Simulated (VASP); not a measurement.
# NaSe (P6_3/mmc) in VASP: single point with r2SCAN

Aim: the single point of NaSe with r2SCAN.

All numbers are computed with VASP 6.6.1; they aren't measurements. Logs are shortened: lines on timing, memory, paths and dates and some standing lists are left out, and cuts for length are marked.

### Step 1. The cell of the first run

It takes space group P6_3/mmc (No. 194, hexagonal). The conventional cell has a = 4.649 Å, b = 4.649 Å, c = 10.761 Å, α = 90.00°, β = 90.00°, γ = 120.00°. Within 4.0 Å of Na (site symmetry -3m) lie 6 Se at 3.06 Å and 6 Na at 3.80 Å. Na (site symmetry -6m2) has 6 Se at 2.95 Å and 6 Na at 3.80 Å within 3.9 Å. Se (site symmetry 3m) has 1 Se at 2.45 Å and 6 Na at 2.95 to 3.06 Å within 3.2 Å.

### Step 2. Single point, r2SCAN

POSCAR

```
NaSe
1.0
    4.6485300000      0.0000000000      0.0000000000
   -2.3242600000      4.0257400000      0.0000000000
    0.0000000000      0.0000000000     10.7614500000
Na Se
4 4
Direct
    0.0000000000      0.0000000000      0.0000000000
    0.0000000000      0.0000000000      0.5000000000
    0.3333333333      0.6666666667      0.2500000000
    0.6666666667      0.3333333333      0.7500000000
    0.3333333333      0.6666666667      0.6363600000
    0.6666666667      0.3333333333      0.1363600000
    0.6666666667      0.3333333333      0.3636400000
    0.3333333333      0.6666666667      0.8636400000
```

INCAR.step1

```
ALGO     = Normal         # electronic algorithm
EDIFF    = 1E-4           # SCF threshold, eV
ENCUT    = 520            # plane-wave cutoff, eV
GGA      = PE             # functional
ISMEAR   = 0              # smearing method
LASPH    = True           # aspherical terms in the spheres
LCHARG   = False          # write CHGCAR
LREAL    = False          # projectors in reciprocal space
LWAVE    = True           # write WAVECAR
NBANDS   = 36             # bands
NELM     = 60             # most SCF steps
PREC     = Accurate       # precision mode
SIGMA    = 0.02           # smearing width, eV
```

INCAR.step2

```
ALGO     = Normal         # electronic algorithm
EDIFF    = 1E-6           # SCF threshold, eV
ENCUT    = 520            # plane-wave cutoff, eV
ISIF     = 2              # what is computed and relaxed
ISMEAR   = 0              # smearing method
ISTART   = 1            
LASPH    = True           # aspherical terms in the spheres
LCHARG   = False          # write CHGCAR
LMIXTAU  = True         
LREAL    = False          # projectors in reciprocal space
LWAVE    = False          # write WAVECAR
METAGGA  = R2SCAN         # meta-GGA
NBANDS   = 36             # bands
NELM     = 60             # most SCF steps
PREC     = Accurate       # precision mode
SIGMA    = 0.02           # smearing width, eV
```

KPOINTS

```
k-points
0
Gamma
  6 6 2
```

Potentials or basis: VASP PAW PBE potentials, release 64 (Na_pv, Se).

On the command line:

```bash
$ cat potpaw_PBE.64/Na_pv/POTCAR potpaw_PBE.64/Se/POTCAR > POTCAR
$ cp INCAR.step1 INCAR
$ mpirun -np 1 vasp_std > vasp.out
$ cp INCAR.step2 INCAR
$ mpirun -np 1 vasp_std > vasp.out
```

OUTCAR:

```text
EDIFF = 1E-6
   ENCUT = 520
   ISIF = 2
   ISMEAR = 0
   ISTART = 1
   LASPH = True
   LREAL = False
   METAGGA = R2SCAN
   NELM = 60
   PREC = Accurate

 ion  position               nearest neighbor table
   1  0.000  0.000  0.000-
   2  0.000  0.000  0.500-
   3  0.333  0.667  0.250-
   4  0.667  0.333  0.750-
   5  0.333  0.667  0.636-   8 2.45
   6  0.667  0.333  0.136-   7 2.45
   7  0.667  0.333  0.364-   6 2.45
   8  0.333  0.667  0.864-   5 2.45

  LATTYP: Found a hexagonal cell.
 ALAT       =     4.6485300000
 C/A-ratio  =     2.3150221683

  Lattice vectors:

 A1 = (   4.6485300000,   0.0000000000,   0.0000000000)
 A2 = (  -2.3242600000,   4.0257400000,   0.0000000000)
 A3 = (   0.0000000000,   0.0000000000,  10.7614500000)

Analysis of symmetry for initial positions (statically):
=====================================================================
 Subroutine PRICEL returns:
 Original cell was already a primitive cell.

 Routine SETGRP: Setting up the symmetry group for a
 hexagonal supercell.

 Subroutine GETGRP returns: Found 24 space group operations
 (whereof 12 operations were pure point group operations)
 out of a pool of 24 trial point group operations.

The static configuration has the point symmetry D_3d.
 The point group associated with its full space group is D_6h.

Analysis of symmetry for dynamics (positions and initial velocities):
=====================================================================
 Subroutine PRICEL returns:
 Original cell was already a primitive cell.

 Routine SETGRP: Setting up the symmetry group for a
 hexagonal supercell.

 Subroutine GETGRP returns: Found 24 space group operations
 (whereof 12 operations were pure point group operations)
 out of a pool of 24 trial point group operations.

The dynamic configuration has the point symmetry D_3d.
 The point group associated with its full space group is D_6h.

 Subroutine INISYM returns: Found 24 space group operations
 (whereof 12 operations are pure point group operations),
 and found     1 'primitive' translations

[... 95 lines left out ...]
   EDIFF  = 0.1E-05   stopping-criterion for ELM
   LREAL  =      F    real-space projection
   EDIFFG = 0.1E-04   stopping-criterion for IOM
   NSW    =      0    number of steps for IOM
   IBRION =     -1    ionic relax: 0-MD 1-quasi-New 2-CG
   NFREE  =      0    steps in history (QN), initial steepest desc. (CG)
   ISIF   =      2    stress and relaxation
   ISYM   =      2    0-nonsym 1-usesym 2-fastsym
   POTIM  = 0.5000    time-step for ionic-motion
   TEBEG  =    0.0;   TEEND  =   0.0 temperature during run
   PSTRESS=    0.0 pullay stress
   NELECT =      52.0000    total number of electrons
   NUPDOWN=      -1.0000    fix difference up-down
   EMIN   =  10.00;   EMAX   =-10.00  energy-range for DOS
   EFERMI =   0.00;   METHOD = LEGACY
   ISMEAR =     0;   SIGMA  =   0.02  broadening in eV -4-tet -1-fermi 0-gaus
   EFERMI_NEDOS =   21; number of points for ismear=-14 and -15
   IALGO  =     38    algorithm
   IMIX   =      4    mixing-type and parameters
     AMIX     =   0.40;   BMIX     =  1.00
     AMIX_MAG =   1.60;   BMIX_MAG =  1.00
  volume/ion in A,a.u.               =      25.17       169.88
  Fermi-wavevector in a.u.,A,eV,Ry     =   1.042474  1.969990 14.786159  1.086752
  Thomas-Fermi vector in A             =   2.177141
   LORBIT       =      0    0 simple, 1 ext, 2 COOP (PROOUT), +10 PAW based schemes
   METAGGA = R2SCAN    functional components
   LHFCALC =     F    Hartree Fock is set to
   AEXX    =    0.0000 exact exchange contribution
   IVDW    =     0    specifies the selected vdW correction
   LEPSILON=     F    determine dielectric tensor
   LRPA    =     F    only Hartree local field effects (RPA)
 non-spin polarized calculation
 Gauss-broadening in eV      SIGMA  =   0.02
  energy-cutoff  :      520.00
  volume of cell :      201.39
 maximum number of plane-waves:      5444
 NGX is ok and might be reduce to    36
   NGX = 17   NGY = 17   NGZ = 41

 number of electron      51.9999947 magnetization

 Free energy of the ion-electron system (eV)
  ---------------------------------------------------
  ext. energy  EPLUGINS =         0.00000000
  ---------------------------------------------------
  free energy    TOTEN  =       -79.49196563 eV

  energy without entropy =      -79.49196563  energy(sigma->0) =      -79.49196563

 E-fermi :   1.3661     XC(G=0):  -8.6168

 val. band max:        1.2383417368   @ k =   0.0000   0.0000   0.0000
 cond. band min:       2.0718941564   @ k =   0.0000   0.0000   0.0000
 fundamental gap:      0.8335524196
 Fermi energy:         1.3660958981

 k-point     1 :       0.0000    0.0000    0.0000
  band No.  band energies     occupation
      1     -23.0171      2.00000
      2     -23.0139      2.00000
      3     -23.0137      2.00000
      4     -23.0131      2.00000
      5     -23.0129      2.00000
      6     -23.0073      2.00000
[... 535 lines left out ...]
     35       8.9916      0.00000
     36       8.9916      0.00000

------------------------ aborting loop because EDIFF is reached ----------------------------------------

  FORCE on cell =-STRESS in cart. coord.  units (eV):
  Direction    XX          YY          ZZ          XY          YZ          ZX
  --------------------------------------------------------------------------------------
  -------------------------------------------------------------------------------------
  Total        0.0445475      0.0445474     -0.1131241      0.0000001      0.0000000     -0.0000000
  in kB        0.3544064      0.3544055     -0.8999814      0.0000004      0.0000000     -0.0000000
  external PRESSURE =      -0.0637232 kB  Pullay stress =       0.0000000 kB

 VOLUME and BASIS-vectors are now :
 -----------------------------------------------------------------------------
  energy-cutoff  :      520.00
  volume of cell :      201.39
      direct lattice vectors                 reciprocal lattice vectors
     4.648530000  0.000000000  0.000000000     0.215121770  0.124200501  0.000000000
    -2.324260000  4.025740000  0.000000000     0.000000000  0.248401536  0.000000000
     0.000000000  0.000000000 10.761450000     0.000000000  0.000000000  0.092924281

 POSITION                                       TOTAL-FORCE (eV/Angst)
 -----------------------------------------------------------------------------------
      0.00000      0.00000      0.00000        -0.000000      0.000000      0.000000
      0.00000      0.00000      5.38072        -0.000000      0.000000      0.000000
      0.00000      2.68383      2.69036         0.000000      0.000000      0.000000
      2.32427      1.34191      8.07109        -0.000000     -0.000000      0.000000
      0.00000      2.68383      6.84816        -0.000000      0.000000      0.013803
      2.32427      1.34191      1.46743        -0.000000      0.000000      0.013803
      2.32427      1.34191      3.91329         0.000000     -0.000000     -0.013803
      0.00000      2.68383      9.29402        -0.000000     -0.000000     -0.013803
 -----------------------------------------------------------------------------------
    total drift:                               -0.000000      0.000000     -0.000000

  FREE ENERGIE OF THE ION-ELECTRON SYSTEM (eV)
  ---------------------------------------------------
  free  energy   TOTEN  =       -79.4919656286 eV

  energy  without entropy=      -79.4919656286  energy(sigma->0) =      -79.49196563
```

OUTCAR.step1:

```text
EDIFF = 1E-4
   ENCUT = 520
   GGA = PE
   ISMEAR = 0
[... 781 lines left out ...]
      0.00000      2.68383      6.84816         0.000000     -0.000000     -0.233876
      2.32427      1.34191      1.46743        -0.000000     -0.000000     -0.233876
      2.32427      1.34191      3.91329        -0.000000     -0.000000      0.233876
      0.00000      2.68383      9.29402         0.000000      0.000000      0.233876
 -----------------------------------------------------------------------------------
    total drift:                               -0.000000      0.000000     -0.000000

  FREE ENERGIE OF THE ION-ELECTRON SYSTEM (eV)
  ---------------------------------------------------
  free  energy   TOTEN  =       -25.9047065021 eV

  energy  without entropy=      -25.9047065021  energy(sigma->0) =      -25.90470650
```

OSZICAR.step1:

```text
N       E                     dE             d eps       ncg     rms          rms(c)
DAV:   1     0.485391891795E+03    0.48539E+03   -0.24223E+04  1024   0.141E+03
DAV:   2     0.313549914203E+02   -0.45404E+03   -0.43732E+03  1048   0.373E+02
DAV:   3    -0.241427951841E+02   -0.55498E+02   -0.54555E+02  1224   0.137E+02
DAV:   4    -0.264750702793E+02   -0.23323E+01   -0.23186E+01  1168   0.273E+01
DAV:   5    -0.265236780494E+02   -0.48608E-01   -0.48554E-01  1252   0.432E+00    0.592E+00
DAV:   6    -0.260099678138E+02    0.51371E+00   -0.51087E-01  1176   0.287E+00    0.357E+00
DAV:   7    -0.258976604459E+02    0.11231E+00   -0.56256E-01  1224   0.280E+00    0.881E-01
DAV:   8    -0.259038910637E+02   -0.62306E-02   -0.39731E-02  1096   0.125E+00    0.229E-01
DAV:   9    -0.259037023504E+02    0.18871E-03   -0.17384E-03  1236   0.340E-01    0.118E-01
DAV:  10    -0.259046809634E+02   -0.97861E-03   -0.15225E-03   996   0.261E-01    0.260E-02
DAV:  11    -0.259047065021E+02   -0.25539E-04   -0.66532E-05   844   0.693E-02
   1 F= -.25904707E+02 E0= -.25904707E+02  d E =-.148761E-23
```

It took 7.7 min on 1 thread of Intel Xeon (Emerald Rapids), shared host; peak memory 0.39 GiB.

What came out:

* Free energy: -79.4920 eV
* Pressure: 0.0 GPa
* Largest force: 0.014 eV/Å
* Band gap on the k mesh: 0.83 eV

Forces on the atoms (eV/Å):
```
Na   0.000  0.000  0.000
Na   0.000  0.000  0.000
Na   0.000  0.000  0.000
Na   0.000  0.000  0.000
Se   0.000  0.000  0.014
Se   0.000  0.000  0.014
Se   0.000  0.000 -0.014
Se   0.000  0.000 -0.014
```

Stress tensor (GPa, compression positive):
```
 0.04  0.00  0.00
 0.00  0.04  0.00
 0.00  0.00 -0.09
```

Levels at points of the mesh, in eV from the valence-band top:
| k point | band 23 | band 24 | band 25 | band 26 | band 27 | band 28 | band 29 | band 30 |
| --- | --- | --- | --- | --- | --- | --- | --- | --- |
| (0.00, 0.00, 0.00) | -0.52 | -0.52 | 0.00 | 0.00 | 0.83 | 2.79 | 2.81 | 2.90 |
| (0.50, 0.00, 0.00) | -1.88 | -1.28 | -0.95 | -0.13 | 1.97 | 2.49 | 3.89 | 4.37 |
| (0.00, 0.00, 0.50) | -0.25 | -0.25 | -0.25 | -0.25 | 1.68 | 1.68 | 3.38 | 3.38 |
| (0.50, 0.00, 0.50) | -1.27 | -1.27 | -0.52 | -0.52 | 1.92 | 1.92 | 4.32 | 4.32 |

Caveat: the PAW data sets were made with another functional, which shifts forces and pressure a little. A k mesh can miss the band edges.
